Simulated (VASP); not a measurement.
# VClO (Pmmn) in VASP: single point with PBEsol

Aim: the single point of VClO with PBEsol.

Everything below comes from runs of VASP 6.6.1. Logs are shortened: lines on timing, memory, paths and dates and some standing lists are left out, and cuts for length are marked.

## (1) The cell of the first run

The structure is orthorhombic, space group Pmmn (No. 59). Conventional cell: a = 3.300 Å, b = 3.780 Å, c = 7.910 Å, α = 90.00°, β = 90.00°, γ = 90.00°. V (site symmetry mm2) has 4 O at 1.97 to 2.08 Å and 2 Cl at 2.36 Å within 2.6 Å. Within 3.1 Å of Cl (site symmetry mm2) lie 2 V at 2.36 Å and 1 O at 2.96 Å. Within 2.7 Å of O (site symmetry mm2) lie 4 V at 1.97 to 2.08 Å and 4 O at 2.61 Å.

## (2) Single point, PBEsol, collinear spin, ferromagnetic start

Contents of INCAR:

```
PREC = Accurate
ENCUT = 520
EDIFF = 1E-6
ISMEAR = 0
SIGMA = 0.05
LREAL = False
LASPH = True
NELM = 150
ALGO = Normal
ISIF = 2
LWAVE = False
LCHARG = False
ISPIN = 2
MAGMOM = 1.65 1.65 -0.01 -0.01 -0.02 -0.02
LORBIT = 11
LMAXMIX = 4
GGA = PS
NBANDS = 39
```

Contents of KPOINTS:

```
Automatic mesh
0
Gamma
  6 5 3
```

Contents of POSCAR:

```
VClO
1.0
    3.2999995500      0.0000000000      0.0000000000
    0.0000000000      3.7799994900      0.0000000000
    0.0000000000      0.0000000000      7.9099989300
V Cl O
2 2 2
Direct
    0.0000000000      0.5000000000      0.1148000000
    0.5000000000      0.0000000000      0.8852000000
    0.5000000000      0.5000000000      0.3279000000
    0.0000000000      0.0000000000      0.6721000000
    0.5000000000      0.5000000000      0.9542000000
    0.0000000000      0.0000000000      0.0458000000
```

Potentials or basis: VASP PAW PBE potentials, release 64 (V_sv, Cl, O).

Launch:

```bash
> cat potpaw_PBE.64/V_sv/POTCAR potpaw_PBE.64/Cl/POTCAR potpaw_PBE.64/O/POTCAR > POTCAR
> mpirun -np 1 vasp_std > vasp.out
```

OUTCAR:

```text
PREC = Accurate
   ENCUT = 520
   EDIFF = 1E-6
   ISMEAR = 0
   LREAL = False
   LASPH = True
   NELM = 150
   ISIF = 2
   ISPIN = 2
   LORBIT = 11
   GGA = PS

 ion  position               nearest neighbor table
   1  0.000  0.500  0.115-   6 1.97   6 1.97   5 2.08   5 2.08   3 2.36   3 2.36
   2  0.500  0.000  0.885-   5 1.97   5 1.97   6 2.08   6 2.08   4 2.36   4 2.36
   3  0.500  0.500  0.328-   1 2.36   1 2.36
   4  0.000  0.000  0.672-   2 2.36   2 2.36
   5  0.500  0.500  0.954-   2 1.97   2 1.97   1 2.08   1 2.08
   6  0.000  0.000  0.046-   1 1.97   1 1.97   2 2.08   2 2.08

  LATTYP: Found a simple orthorhombic cell.
 ALAT       =     3.2999995500
 B/A-ratio  =     1.1454545471
 C/A-ratio  =     2.3969696996

  Lattice vectors:

 A1 = (   3.2999995500,   0.0000000000,   0.0000000000)
 A2 = (   0.0000000000,   3.7799994900,   0.0000000000)
 A3 = (   0.0000000000,   0.0000000000,   7.9099989300)

Analysis of symmetry for initial positions (statically):
=====================================================================
 Subroutine PRICEL returns:
 Original cell was already a primitive cell.

 Routine SETGRP: Setting up the symmetry group for a
 simple orthorhombic supercell.

 Subroutine GETGRP returns: Found  8 space group operations
 (whereof  4 operations were pure point group operations)
 out of a pool of  8 trial point group operations.

The static configuration has the point symmetry C_2v.
 The point group associated with its full space group is D_2h.

Analysis of symmetry for dynamics (positions and initial velocities):
=====================================================================
 Subroutine PRICEL returns:
 Original cell was already a primitive cell.

 Routine SETGRP: Setting up the symmetry group for a
 simple orthorhombic supercell.

 Subroutine GETGRP returns: Found  8 space group operations
 (whereof  4 operations were pure point group operations)
 out of a pool of  8 trial point group operations.

The dynamic configuration has the point symmetry C_2v.
 The point group associated with its full space group is D_2h.

Analysis of structural, dynamic, and magnetic symmetry:
=====================================================================
 Subroutine PRICEL returns:
 Original cell was already a primitive cell.

 Routine SETGRP: Setting up the symmetry group for a
 simple orthorhombic supercell.

 Subroutine GETGRP returns: Found  8 space group operations
 (whereof  4 operations were pure point group operations)
 out of a pool of  8 trial point group operations.

The overall configuration has the point symmetry C_2v.
 The point group associated with its full space group is D_2h.

 Subroutine INISYM returns: Found  8 space group operations
 (whereof  4 operations are pure point group operations),
 and found     1 'primitive' translations

----------------------------------------------------------------------------------------

                                     Primitive cell

  volume of cell :      98.6693

  direct lattice vectors                    reciprocal lattice vectors
     3.299999550  0.000000000  0.000000000     0.303030344  0.000000000  0.000000000
     0.000000000  3.779999490  0.000000000     0.000000000  0.264550300  0.000000000
     0.000000000  0.000000000  7.909998930     0.000000000  0.000000000  0.126422267

  length of vectors
     3.299999550  3.779999490  7.909998930     0.303030344  0.264550300  0.126422267

  position of ions in fractional coordinates (direct lattice)
     0.000000000  0.500000000  0.114800000
     0.500000000  0.000000000  0.885200000
     0.500000000  0.500000000  0.327900000
     0.000000000  0.000000000  0.672100000
     0.500000000  0.500000000  0.954200000
     0.000000000  0.000000000  0.045800000

  ion indices of the primitive-cell ions
   primitive index   ion index
                 1           1
                 2           2
                 3           3
                 4           4
                 5           5
                 6           6

[... 31 lines left out ...]
  0.500000  0.000000  0.000000      1.000000
  0.000000  0.200000  0.000000      2.000000
  0.166667  0.200000  0.000000      4.000000
[... 16 lines left out ...]
  0.333333  0.400000  0.333333      8.000000
  0.500000  0.400000  0.333333      4.000000
   k-points           NKPTS =     24   k-points in BZ     NKDIM =     24   number of bands    NBANDS=     39
   number of dos      NEDOS =    301   number of ions     NIONS =      6
   total plane-waves  NPLWV =  47040
   dimension x,y,z NGX =    28 NGY =   28 NGZ =   60
   dimension x,y,z NGXF=    56 NGYF=   56 NGZF=  120
   ions per type =               2   2   2
   NGX,Y,Z   is equivalent  to a cutoff of  14.11, 12.31, 12.61 a.u.
   NGXF,Y,Z  is equivalent  to a cutoff of  28.21, 24.63, 25.22 a.u.
 SYSTEM =  unknown system
   PREC   = accura    normal or accurate (medium, high low for compatibility)
   ISTART =      0    job   : 0-new  1-cont  2-samecut
   ICHARG =      2    charge: 1-file 2-atom 10-const
   ISPIN  =      2    spin polarized calculation?
   LNONCOLLINEAR =      F non collinear calculations
   LSORBIT =      F    spin-orbit coupling
   LASPH  =      T    aspherical Exc in radial PAW
   ENCUT  =  520.0 eV  38.22 Ry    6.18 a.u.   6.14  7.03 14.71*2*pi/ulx,y,z
   NELM   =    150;   NELMIN=  2; NELMDL= -5     # of ELM steps
   EDIFF  = 0.1E-05   stopping-criterion for ELM
   LREAL  =      F    real-space projection
   EDIFFG = 0.1E-04   stopping-criterion for IOM
   NSW    =      0    number of steps for IOM
   IBRION =     -1    ionic relax: 0-MD 1-quasi-New 2-CG
   NFREE  =      0    steps in history (QN), initial steepest desc. (CG)
   ISIF   =      2    stress and relaxation
   ISYM   =      2    0-nonsym 1-usesym 2-fastsym
   POTIM  = 0.5000    time-step for ionic-motion
   TEBEG  =    0.0;   TEEND  =   0.0 temperature during run
   PSTRESS=    0.0 pullay stress
   NELECT =      52.0000    total number of electrons
   NUPDOWN=      -1.0000    fix difference up-down
   EMIN   =  10.00;   EMAX   =-10.00  energy-range for DOS
   EFERMI =   0.00;   METHOD = LEGACY
   ISMEAR =     0;   SIGMA  =   0.05  broadening in eV -4-tet -1-fermi 0-gaus
   EFERMI_NEDOS =   21; number of points for ismear=-14 and -15
   IALGO  =     38    algorithm
   IMIX   =      4    mixing-type and parameters
     AMIX     =   0.40;   BMIX     =  1.00
     AMIX_MAG =   1.60;   BMIX_MAG =  1.00
  volume/ion in A,a.u.               =      16.44       110.98
  Fermi-wavevector in a.u.,A,eV,Ry     =   1.322357  2.498892 23.791515  1.748627
  Thomas-Fermi vector in A             =   2.452044
   LORBIT       =     11    0 simple, 1 ext, 2 COOP (PROOUT), +10 PAW based schemes
   GGA     = PS    functional components
   LHFCALC =     F    Hartree Fock is set to
   AEXX    =    0.0000 exact exchange contribution
   IVDW    =     0    specifies the selected vdW correction
   LEPSILON=     F    determine dielectric tensor
   LRPA    =     F    only Hartree local field effects (RPA)
 spin polarized calculation
 Gauss-broadening in eV      SIGMA  =   0.05
  energy-cutoff  :      520.00
  volume of cell :       98.67
 maximum number of plane-waves:      2680
 NGX is ok and might be reduce to    28
   NGX = 13   NGY = 15   NGZ = 29

 number of electron      51.9999992 magnetization       3.9999210

 Free energy of the ion-electron system (eV)
  ---------------------------------------------------
  ext. energy  EPLUGINS =         0.00000000
  ---------------------------------------------------
  free energy    TOTEN  =       -44.46472257 eV

  energy without entropy =      -44.45626247  energy(sigma->0) =      -44.46049252

 E-fermi :   4.5435     XC(G=0):  -9.9482

 val. band max:        4.5374519590   @ k =   0.1667   0.2000   0.3333
 cond. band min:       4.5495041711   @ k =   0.1667   0.4000   0.3333
 fundamental gap:      0.0120522121
 Fermi energy:         4.5434782419

 spin component 1

 k-point     1 :       0.0000    0.0000    0.0000
  band No.  band energies     occupation
      1     -60.9108      1.00000
      2     -60.8865      1.00000
      3     -35.0073      1.00000
      4     -34.9215      1.00000
      5     -34.9013      1.00000
      6     -34.8065      1.00000
[... 973 lines left out ...]
     37      12.0652      0.00000
     38      12.0652      0.00000
 Fermi energy:         4.5434782419

 spin component 2

 k-point     1 :       0.0000    0.0000    0.0000
  band No.  band energies     occupation
      1     -59.0234      1.00000
      2     -58.9971      1.00000
      3     -33.3196      1.00000
      4     -33.2268      1.00000
      5     -32.9810      1.00000
      6     -32.8721      1.00000
[... 973 lines left out ...]
     37      12.4443      0.00000
     38      12.4443      0.00000
 [bands above 38 left out]

------------------------ aborting loop because EDIFF is reached ----------------------------------------

  FORCE on cell =-STRESS in cart. coord.  units (eV):
  Direction    XX          YY          ZZ          XY          YZ          ZX
  --------------------------------------------------------------------------------------
  -------------------------------------------------------------------------------------
  Total       -1.1811638     -1.9859952     -1.6100423      0.0000000      0.0000000      0.0000000
  in kB      -19.1795615    -32.2482924    -26.1436266      0.0000000      0.0000000      0.0000000
  external PRESSURE =     -25.8571602 kB  Pullay stress =       0.0000000 kB

 VOLUME and BASIS-vectors are now :
 -----------------------------------------------------------------------------
  energy-cutoff  :      520.00
  volume of cell :       98.67
      direct lattice vectors                 reciprocal lattice vectors
     3.299999550  0.000000000  0.000000000     0.303030344  0.000000000  0.000000000
     0.000000000  3.779999490  0.000000000     0.000000000  0.264550300  0.000000000
     0.000000000  0.000000000  7.909998930     0.000000000  0.000000000  0.126422267

 POSITION                                       TOTAL-FORCE (eV/Angst)
 -----------------------------------------------------------------------------------
      0.00000      1.89000      0.90807         0.000000      0.000000     -0.309246
      1.65000      0.00000      7.00193         0.000000      0.000000      0.309246
      1.65000      1.89000      2.59369         0.000000      0.000000     -0.285899
      0.00000      0.00000      5.31631         0.000000      0.000000      0.285899
      1.65000      1.89000      7.54772         0.000000      0.000000     -0.228251
      0.00000      0.00000      0.36228         0.000000      0.000000      0.228251
 -----------------------------------------------------------------------------------
    total drift:                                0.000000      0.000000      0.000000

  FREE ENERGIE OF THE ION-ELECTRON SYSTEM (eV)
  ---------------------------------------------------
  free  energy   TOTEN  =       -44.4647225745 eV

  energy  without entropy=      -44.4562624713  energy(sigma->0) =      -44.46049252

 total charge

# of ion       s       p       d       tot
------------------------------------------
    1        2.222   6.216   2.991  11.429
    2        2.222   6.216   2.991  11.429
    3        1.593   3.508   0.000   5.101
    4        1.593   3.508   0.000   5.101
    5        1.556   3.475   0.000   5.031
    6        1.556   3.475   0.000   5.031
--------------------------------------------------
tot         10.741  26.398   5.981  43.120

 magnetization (x)

# of ion       s       p       d       tot
------------------------------------------
    1        0.020   0.016   1.837   1.873
    2        0.020   0.016   1.837   1.873
    3       -0.000  -0.020   0.000  -0.020
    4       -0.000  -0.020   0.000  -0.020
    5       -0.002  -0.032   0.000  -0.033
    6       -0.002  -0.032   0.000  -0.033
--------------------------------------------------
tot          0.035  -0.072   3.674   3.637
```

Run time: 6.5 min. Hardware: 1 thread of AMD EPYC, shared host; peak memory 0.29 GiB.

What came out:

* Free energy: -44.4647 eV
* Pressure: -2.6 GPa
* Largest force: 0.309 eV/Å
* Band gap on the k mesh: zero (filled and empty bands overlap)
* Net moment: 4.00 μB per cell
* Site moments: V +1.87; Cl -0.02; O -0.03 μB
* Valence electrons inside the program's atomic spheres: V 11.43; Cl 5.10; O 5.03

Forces in eV/Å, atoms in the order of the input:
```
V    0.000  0.000 -0.309
V    0.000  0.000  0.309
Cl   0.000  0.000 -0.286
Cl   0.000  0.000  0.286
O    0.000  0.000 -0.228
O    0.000  0.000  0.228
```

Stress tensor (GPa, compression positive):
```
-1.92  0.00  0.00
 0.00 -3.22  0.00
 0.00  0.00 -2.61
```

Levels at points of the mesh, in eV from the Fermi level:
Spin up:
| k point | band 25 | band 26 | band 27 | band 28 | band 29 | band 30 | band 31 | band 32 |
| --- | --- | --- | --- | --- | --- | --- | --- | --- |
| (0.00, 0.00, 0.00) | -1.17 | -0.81 | -0.61 | -0.28 | 0.66 | 1.01 | 1.60 | 2.12 |
| (0.50, 0.00, 0.00) | -0.30 | -0.30 | -0.20 | -0.20 | 0.35 | 0.35 | 1.69 | 1.69 |
Spin down:
```
           k point  band 20  band 21  band 22  band 23  band 24  band 25  band 26  band 27  band 28  band 29
(0.00, 0.00, 0.00)    -3.54    -3.52    -3.24    -3.17    -2.85     0.85     1.18     1.42     1.89     2.17
(0.50, 0.00, 0.00)    -4.30    -3.97    -3.97    -2.99    -2.99     1.48     1.48     1.87     1.87     2.03
```

Caveat: the PAW data sets were made with another functional, which shifts forces and pressure a little; semilocal functionals often make such compounds metallic where correlation or magnetic order opens a gap, which also shifts bond lengths.
